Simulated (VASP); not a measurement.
# Li27O14 (a cell with a defect) in VASP: notebook, part 2 of 2

VASP 6.6.1. The steps go on from the part before.

## 3. Electric field gradients, HSE06, collinear spin

File POSCAR:

```
Li27O14
1.0
    0.0000000000      6.8671892579      6.8671892579
    6.8671892579      0.0000000000      6.8671892579
    6.8671892579      6.8671892579      0.0000000000
Li O
54 28
Direct
    0.2497771004      0.2498395208      0.2503223896
    0.0786954878      0.0875212100      0.0880036868
    0.2483007120      0.2517053657      0.5831218517
    0.0844631800      0.0839097714      0.4153196848
    0.2492914376      0.2503405636      0.9167134986
    0.0789403875      0.0833633703      0.7580018754
    0.2482993904      0.5826449537      0.2521869944
    0.0844671708      0.4148441475      0.0843848604
    0.2540915642      0.5790150726      0.5794842780
    0.0829986690      0.4167027086      0.4171788902
    0.2538338463      0.5831687856      0.9094982131
    0.0834699014      0.4162225331      0.7507789444
    0.2493092102      0.9162443160      0.2508107678
    0.0789619515      0.7575009831      0.0838312179
    0.2538061817      0.9090494004      0.5836682205
    0.0834586241      0.7503136324      0.4166945885
    0.2420998557      0.9200720329      0.9205159901
    0.0906942937      0.7464818825      0.7469545630
    0.5817243926      0.2511765616      0.2516391548
    0.4164318580      0.0832867158      0.0837332413
    0.5840169718      0.2486262950      0.5827923174
    0.4162919340      0.0839582580      0.4152081163
    0.5833970973      0.2502552407      0.9167140214
    0.4168894813      0.0830292965      0.7519848701
    0.5840039782      0.5823450286      0.2490927356
    0.4162902321      0.4147263346      0.0844396877
    0.5874639560      0.5786111878      0.5790638206
    0.4171399703      0.4156479326      0.4161232747
    0.5849375055      0.5833337086      0.9158428266
    0.4208933481      0.4123500003      0.7457681878
    0.5833741125      0.9162405417      0.2507286750
    0.4168815767      0.7515138178      0.0834981193
    0.5849177132      0.9153728432      0.5838168212
    0.4208799119      0.7452898520      0.4128499350
    0.5829763456      0.9166383115      0.9171213903
    0.4171430256      0.7458030267      0.7463022925
    0.9156411671      0.2508915501      0.2513606914
    0.7453203765      0.0879228958      0.0884201945
    0.9164804382      0.2518218729      0.5830593430
    0.7487700087      0.0842027406      0.4183896293
    0.9118857466      0.2541964923      0.9217243142
    0.7478334591      0.0832246659      0.7516507404
    0.9164790059      0.5825930523      0.2523000684
    0.7487607303      0.4179222892      0.0846936564
    0.9163396844      0.5832680633      0.5837537367
    0.7510563575      0.4153671848      0.4158408135
    0.9158856801      0.5835261094      0.9155133470
    0.7493761962      0.4162987672      0.7507817219
    0.9119018749      0.9212555235      0.2546388236
    0.7478519360      0.7511806216      0.0836917192
    0.9158799434      0.9150519705      0.5840006422
    0.7493841393      0.7503236628      0.4167686361
    0.9156502037      0.9207303383      0.9211600261
    0.7498069581      0.7499067441      0.7503729699
   -0.0177840091      0.0172472804      0.0177003556
   -0.0008748366      0.0005670119      0.3375811386
   -0.0046918227      0.0043589613      0.6629425716
   -0.0008774963      0.3371164648      0.0010371353
    0.0006513629      0.3332410903      0.3337173271
   -0.0007343766      0.3333707706      0.6678999129
   -0.0046886743      0.6624579635      0.0048333971
   -0.0007305934      0.6674311045      0.3338284400
    0.0005981693      0.6661873547      0.6666631952
    0.3321736882      0.0003631296      0.0008305238
    0.3335028951     -0.0008769349      0.3336654477
    0.3374644156      0.0040906927      0.6626642299
    0.3335075423      0.3331812264     -0.0004076579
    0.3321222636      0.3333091445      0.3337772453
    0.3336503019      0.3294357930      0.6664554203
    0.3374655936      0.6621868573      0.0045563720
    0.3336487587      0.6659832085      0.3299080227
    0.3505604646      0.6493060126      0.6497877785
    0.6661878374      0.0004218615      0.0008937577
    0.6625576097      0.0005966032      0.3376097526
    0.6663864569     -0.0009612185      0.6679856124
    0.6625532152      0.3371462221      0.0010743347
    0.6663872443      0.3332747003      0.3337437942
    0.6702172022      0.3294070471      0.6664184878
    0.6663859506      0.6675119449     -0.0004920881
    0.6702157841      0.6659541073      0.3298821341
    0.6665841419      0.6661289120      0.6665987491
    0.1664066764      0.8332476577      0.8337661235
```

File INCAR.step1:

```
SYSTEM = Li27O14
ALGO = Normal ; EDIFF = 1E-5
ENCUT = 520 ; GGA = PE
ISIF = 2 ; ISMEAR = -1
ISPIN = 2 ; LASPH = .TRUE.
LCHARG = .FALSE. ; LORBIT = 11
LREAL = Auto ; LUSENCCL = .FALSE.
LWAVE = .TRUE. ; MAGMOM = 0 0 0 0 0 0 0 0 0 0 0 0 0 0 0 0 0 0 0 0 0 0 0 0 0 0 0 0 0 0 0 0 0 0 0 0 0 0 0 0 0 0 0 0 0 0 0 0 0 0 0 0 0 0 0 0 0.24 0 0 0 0.24 0 0 0 0 0.24 0 0 0 0.24 0 0 0 0 0 0 0 0 0 0 0 1.12
NBANDS = 216 ; NELM = 150
NUPDOWN = 2.0 ; PREC = Accurate
SIGMA = 0.01
```

File INCAR.step2:

```
SYSTEM = Li27O14
ALGO = Normal ; EDIFF = 1E-8
ENCUT = 520 ; GGA = PE
HFSCREEN = 0.2079 ; ISIF = 2
ISMEAR = -1 ; ISPIN = 2
ISTART = 1 ; LASPH = .TRUE.
LCHARG = .FALSE. ; LEFG = .TRUE.
LHFCALC = .TRUE. ; LORBIT = 11
LREAL = Auto ; LUSENCCL = .FALSE.
LWAVE = .FALSE. ; MAGMOM = 0 0 0 0 0 0 0 0 0 0 0 0 0 0 0 0 0 0 0 0 0 0 0 0 0 0 0 0 0 0 0 0 0 0 0 0 0 0 0 0 0 0 0 0 0 0 0 0 0 0 0 0 0 0 0 0 0.24 0 0 0 0.24 0 0 0 0 0.24 0 0 0 0.24 0 0 0 0 0 0 0 0 0 0 0 1.12
NBANDS = 216 ; NELM = 150
NUPDOWN = 2.0 ; PREC = Accurate
PRECFOCK = Fast ; SIGMA = 0.01
```

File KPOINTS:

```
k-points
0
G
  1 1 1
  0 0 0
```

Potentials or basis: VASP PAW PBE potentials, release 64 (Li_sv, O).

The run is started by

```sh
$ cat potpaw_PBE.64/Li_sv/POTCAR potpaw_PBE.64/O/POTCAR > POTCAR
$ cp INCAR.step1 INCAR
$ mpirun -np 1 vasp_std > vasp.out
$ cp INCAR.step2 INCAR
$ mpirun -np 1 vasp_std > vasp.out
```

OUTCAR:

```text
SYSTEM = Li27O14
   EDIFF = 1E-8
   ENCUT = 520
   GGA = PE
   HFSCREEN = 0.2079
   ISIF = 2
   ISMEAR = -1
   ISPIN = 2
   ISTART = 1
   LASPH = .TRUE.
   LHFCALC = .TRUE.
   LORBIT = 11
   LREAL = Auto
   NELM = 150
   NUPDOWN = 2.0
   PREC = Accurate
   PRECFOCK = Fast

 ion  position               nearest neighbor table
   1  0.250  0.250  0.250-  59 1.98  68 1.98  65 1.99  67 1.99   4 2.27   8 2.27  26 2.28  22 2.28
                            20 2.29  10 2.29
   2  0.079  0.088  0.088-  55 1.89  56 1.98  58 1.98  64 2.01  37 2.24  49 2.29  41 2.29   5 2.29
                            13 2.29  17 2.30
   3  0.248  0.252  0.583-  69 1.95  66 1.96  60 1.97  68 1.98  10 2.27  12 2.28  28 2.29  22 2.31
                            24 2.32   6 2.32
   4  0.084  0.084  0.415-  56 1.95  57 1.96  65 1.97  59 1.98   1 2.27  13 2.28  37 2.29  39 2.30
                            51 2.32  15 2.32
   5  0.249  0.250  0.917-  67 1.98  64 1.98  58 1.98  69 1.98  12 2.28  24 2.28   8 2.28   2 2.29
                            30 2.29  20 2.29
   6  0.079  0.083  0.758-  60 1.98  82 1.98  57 2.04  66 2.05  55 2.07  17 2.24  53 2.24  41 2.30
                            39 2.32   3 2.32  15 2.39
   7  0.248  0.583  0.252-  71 1.95  70 1.96  62 1.97  68 1.98  10 2.27  16 2.28  28 2.29  26 2.31
                            32 2.32  14 2.32
   8  0.084  0.415  0.084-  58 1.95  61 1.96  67 1.97  59 1.98   1 2.27   5 2.28  37 2.29  43 2.31
                            47 2.32  11 2.32
   9  0.254  0.579  0.579-  72 1.89  71 1.98  69 1.98  63 2.01  28 2.24  34 2.29  30 2.29  12 2.29
[... 143 lines left out ...]
  81  0.667  0.666  0.667-  33 1.98  29 1.98  36 1.98  45 1.98  48 1.98  52 1.98  54 1.99  27 2.02

[... 894 lines left out ...]
   3      -0.251    -0.090     0.342       0.471
   4      -0.250    -0.091     0.341       0.467
   5       0.051     0.019    -0.070       0.450
   6      -0.782    -0.152     0.934       0.675
[... 74 lines left out ...]
  81      -0.889    -0.593     1.482       0.200
  82      97.841    97.746  -195.586       0.000
----------------------------------------------------------------------

           NMR quadrupolar parameters

 Cq : quadrupolar parameter    Cq=e*Q*V_zz/h
 eta: asymmetry parameters     (V_yy - V_xx)/ V_zz
 Q  : nuclear electric quadrupole moment in mb (millibarn)
----------------------------------------------------------------------
 ion       Cq(MHz)       eta       Q (mb)
----------------------------------------------------------------------
   1      -0.000       0.003       1.000
   2      -0.001       0.939       1.000
   3       0.001       0.471       1.000
   4       0.001       0.467       1.000
   5      -0.000       0.450       1.000
   6       0.002       0.675       1.000
[... 74 lines left out ...]
  81       0.004       0.200       1.000
  82      -0.473       0.000       1.000
----------------------------------------------------------------------

 total charge

# of ion       s       p       d       tot
------------------------------------------
    1        2.035   0.096   0.000   2.130
    2        2.037   0.101   0.000   2.138
    3        2.036   0.097   0.000   2.133
    4        2.036   0.097   0.000   2.133
    5        2.034   0.095   0.000   2.129
    6        2.031   0.087   0.000   2.118
[... 74 lines left out ...]
   81        1.538   3.538   0.000   5.076
   82        1.614   3.289   0.000   4.903
--------------------------------------------------
tot        153.072 103.888   0.000 256.960

 magnetization (x)

# of ion       s       p       d       tot
------------------------------------------
    1       -0.000   0.000   0.000  -0.000
    2        0.000   0.000   0.000   0.000
    3        0.000   0.000   0.000   0.000
    4        0.000   0.000   0.000   0.000
    5        0.000   0.000   0.000   0.000
    6       -0.002  -0.003   0.000  -0.005
[... 74 lines left out ...]
   81        0.000   0.001   0.000   0.001
   82        0.014   0.952   0.000   0.966
--------------------------------------------------
tot          0.035   1.746   0.000   1.781
```

OUTCAR.step1:

```text
SYSTEM = Li27O14
   EDIFF = 1E-5
   ENCUT = 520
   GGA = PE
   ISIF = 2
   ISMEAR = -1
   ISPIN = 2
   LASPH = .TRUE.
   LORBIT = 11
   LREAL = Auto
   NELM = 150
[... 1043 lines left out ...]
--------------------------------------------------
tot        153.065 102.785   0.000 255.850

 magnetization (x)

# of ion       s       p       d       tot
------------------------------------------
    1       -0.000   0.000   0.000   0.000
    2        0.000   0.000   0.000   0.000
    3        0.000   0.000   0.000   0.001
    4        0.000   0.000   0.000   0.001
    5        0.000   0.000   0.000   0.000
    6       -0.001  -0.001   0.000  -0.002
[... 74 lines left out ...]
   81        0.000   0.001   0.000   0.002
   82        0.010   0.818   0.000   0.828
--------------------------------------------------
tot          0.034   1.655   0.000   1.689
```

Run time: 8.6 min. Hardware: 1 × NVIDIA H100 80GB with 1 thread of Intel Xeon Platinum 8481C at 2.70GHz (Sapphire Rapids), shared host; peak memory 1.7 GiB.

What came out:

* Free energy: -454.6643 eV
* Largest force: 0.030 eV/Å
* Net moment: 2.00 μB per cell
* Site moments: Li -0.00, +0.00, -0.01 (each value once); O -0.00, +0.00, +0.20, +0.97 (each value once) μB
* Largest electric field gradient by atom: Li -0.1, -0.5, +0.3, +0.9, +0.1, +0.4, +0.5 (each value once); O -24.6, -5.0, +49.4, +0.6, +1.3, +49.5, +1.2, +1.5, -5.3, -0.7, -195.6 (each value once) V/Å²
* Valence electrons inside the program's atomic spheres: Li 2.13, 2.14, 2.12 (each value once); O 5.10, 5.08, 5.04, 4.90 (each value once)

Forces on the atoms (eV/Å):
```
Li   0.003  0.003 -0.001
Li   0.008  0.000  0.000
Li   0.001  0.004 -0.001
Li  -0.003  0.001 -0.004
Li   0.004 -0.002 -0.001
Li  -0.006 -0.006  0.011
Li  -0.001 -0.003  0.003
Li   0.000 -0.004  0.002
Li  -0.009  0.000 -0.001
Li   0.003  0.000 -0.004
Li   0.004  0.006 -0.012
Li   0.000 -0.001 -0.003
Li   0.002  0.003  0.002
Li  -0.003  0.011 -0.006
Li   0.004 -0.011  0.005
Li   0.002 -0.001  0.001
Li   0.012  0.019  0.019
Li  -0.011 -0.019 -0.018
Li   0.002  0.002  0.001
Li   0.001 -0.002 -0.006
Li   0.000  0.001  0.004
Li  -0.004 -0.002 -0.002
Li   0.004  0.003  0.006
Li  -0.004 -0.004 -0.002
Li  -0.002  0.004  0.001
Li   0.000 -0.004 -0.002
Li  -0.002  0.010  0.010
Li  -0.007  0.000 -0.002
Li  -0.001 -0.001  0.003
Li  -0.011  0.003 -0.008
Li   0.003  0.008  0.000
Li  -0.006 -0.003 -0.006
Li   0.000  0.004 -0.001
Li  -0.009 -0.007  0.003
Li   0.007  0.003 -0.001
Li   0.012 -0.001  0.001
Li   0.006  0.000  0.001
Li   0.002 -0.012 -0.008
Li   0.001  0.005  0.001
Li   0.000 -0.004 -0.002
Li   0.008 -0.003  0.009
Li  -0.002  0.004 -0.003
Li   0.001  0.002  0.004
Li   0.000 -0.001 -0.004
Li   0.004  0.004  0.001
Li  -0.003 -0.003 -0.001
Li   0.004  0.005  0.002
Li   0.000 -0.001 -0.005
Li   0.009  0.007 -0.005
Li  -0.002 -0.002  0.003
Li   0.004  0.001  0.003
Li   0.002 -0.008 -0.004
Li  -0.011  0.000  0.000
Li  -0.001 -0.001 -0.005
O    0.005  0.004  0.006
O    0.001 -0.001 -0.001
O   -0.009 -0.006  0.001
O    0.002  0.000 -0.002
O    0.001 -0.001  0.001
O   -0.001 -0.006  0.004
O   -0.010 -0.001 -0.005
O   -0.003  0.003 -0.005
O    0.001 -0.005 -0.003
O   -0.003  0.004  0.005
O    0.000 -0.005  0.007
O    0.006  0.000  0.006
O   -0.001  0.006 -0.002
O   -0.003 -0.001  0.000
O    0.000  0.000  0.003
O    0.005  0.005  0.003
O    0.000  0.000  0.002
O   -0.005 -0.006 -0.003
O   -0.001 -0.006 -0.004
O    0.004 -0.001  0.004
O    0.000  0.001  0.000
O    0.004  0.003 -0.001
O   -0.001  0.001  0.001
O   -0.002 -0.003  0.003
O   -0.001  0.000  0.000
O   -0.002  0.002 -0.003
O   -0.002  0.005  0.007
O   -0.001  0.000  0.001
```

Electric field gradients, principal values (V/Å²):
```tsv
atom	least	middle	greatest (by size)
1 Li	0.045	0.045	-0.090
2 Li	0.015	0.482	-0.497
3 Li	-0.090	-0.251	0.342
4 Li	-0.091	-0.250	0.341
5 Li	0.019	0.051	-0.070
6 Li	-0.152	-0.782	0.934
7 Li	-0.092	-0.253	0.345
8 Li	-0.091	-0.251	0.343
9 Li	0.015	0.482	-0.497
10 Li	0.045	0.045	-0.090
11 Li	-0.152	-0.783	0.935
12 Li	0.020	0.051	-0.071
13 Li	0.019	0.051	-0.070
14 Li	-0.151	-0.783	0.933
15 Li	-0.151	-0.782	0.933
16 Li	0.019	0.051	-0.070
17 Li	-0.158	-0.762	0.919
18 Li	-0.160	-0.761	0.920
19 Li	-0.112	-0.162	0.274
20 Li	-0.031	-0.039	0.070
21 Li	-0.110	-0.160	0.271
22 Li	-0.079	-0.261	0.340
23 Li	0.015	0.067	-0.083
24 Li	-0.089	-0.266	0.355
25 Li	-0.110	-0.161	0.271
26 Li	-0.080	-0.262	0.342
27 Li	-0.019	-0.485	0.504
28 Li	-0.089	-0.178	0.267
29 Li	-0.074	-0.267	0.341
30 Li	-0.002	-0.492	0.494
31 Li	0.015	0.068	-0.083
32 Li	-0.090	-0.267	0.357
33 Li	-0.074	-0.265	0.339
34 Li	-0.001	-0.492	0.493
35 Li	0.028	0.061	-0.089
36 Li	-0.146	-0.798	0.944
37 Li	-0.089	-0.178	0.267
38 Li	-0.019	-0.485	0.504
39 Li	-0.079	-0.262	0.341
40 Li	-0.109	-0.162	0.271
41 Li	-0.001	-0.492	0.493
42 Li	-0.074	-0.266	0.341
43 Li	-0.081	-0.263	0.343
44 Li	-0.110	-0.161	0.271
45 Li	-0.031	-0.039	0.070
46 Li	-0.112	-0.162	0.274
47 Li	-0.089	-0.267	0.356
48 Li	0.016	0.067	-0.083
49 Li	0.000	-0.493	0.493
50 Li	-0.074	-0.267	0.341
51 Li	-0.090	-0.265	0.354
52 Li	0.014	0.068	-0.082
53 Li	-0.145	-0.795	0.940
54 Li	0.028	0.061	-0.089
55 O	12.277	12.302	-24.579
56 O	2.443	2.538	-4.981
57 O	-23.217	-26.142	49.359
58 O	2.446	2.538	-4.984
59 O	-0.292	-0.337	0.629
60 O	-0.353	-0.965	1.318
61 O	-23.272	-26.191	49.463
62 O	-0.346	-0.975	1.321
63 O	-0.109	-1.113	1.222
64 O	-0.108	-1.111	1.219
65 O	-0.343	-0.976	1.319
66 O	-23.253	-26.176	49.429
67 O	-0.360	-0.962	1.322
68 O	-0.296	-0.331	0.628
69 O	2.456	2.536	-4.992
70 O	-23.301	-26.225	49.527
71 O	2.449	2.537	-4.986
72 O	12.283	12.302	-24.585
73 O	-0.584	-0.890	1.475
74 O	2.567	2.692	-5.258
75 O	-0.286	-0.345	0.631
76 O	2.566	2.695	-5.261
77 O	0.362	0.379	-0.741
78 O	2.566	2.708	-5.274
79 O	-0.276	-0.355	0.630
80 O	2.567	2.703	-5.270
81 O	-0.593	-0.889	1.482
82 O	97.746	97.841	-195.586
```

Caveat: the k points lie up to 0.79 Å⁻¹ apart; without QUAD_EFG the Cq values of the log hold for a quadrupole moment of 1 mb, not for the nuclei; the PAW data sets were made with another functional, which shifts forces and pressure a little; the total moment is fixed, so each spin has its own Fermi level and the state may be an excited one.
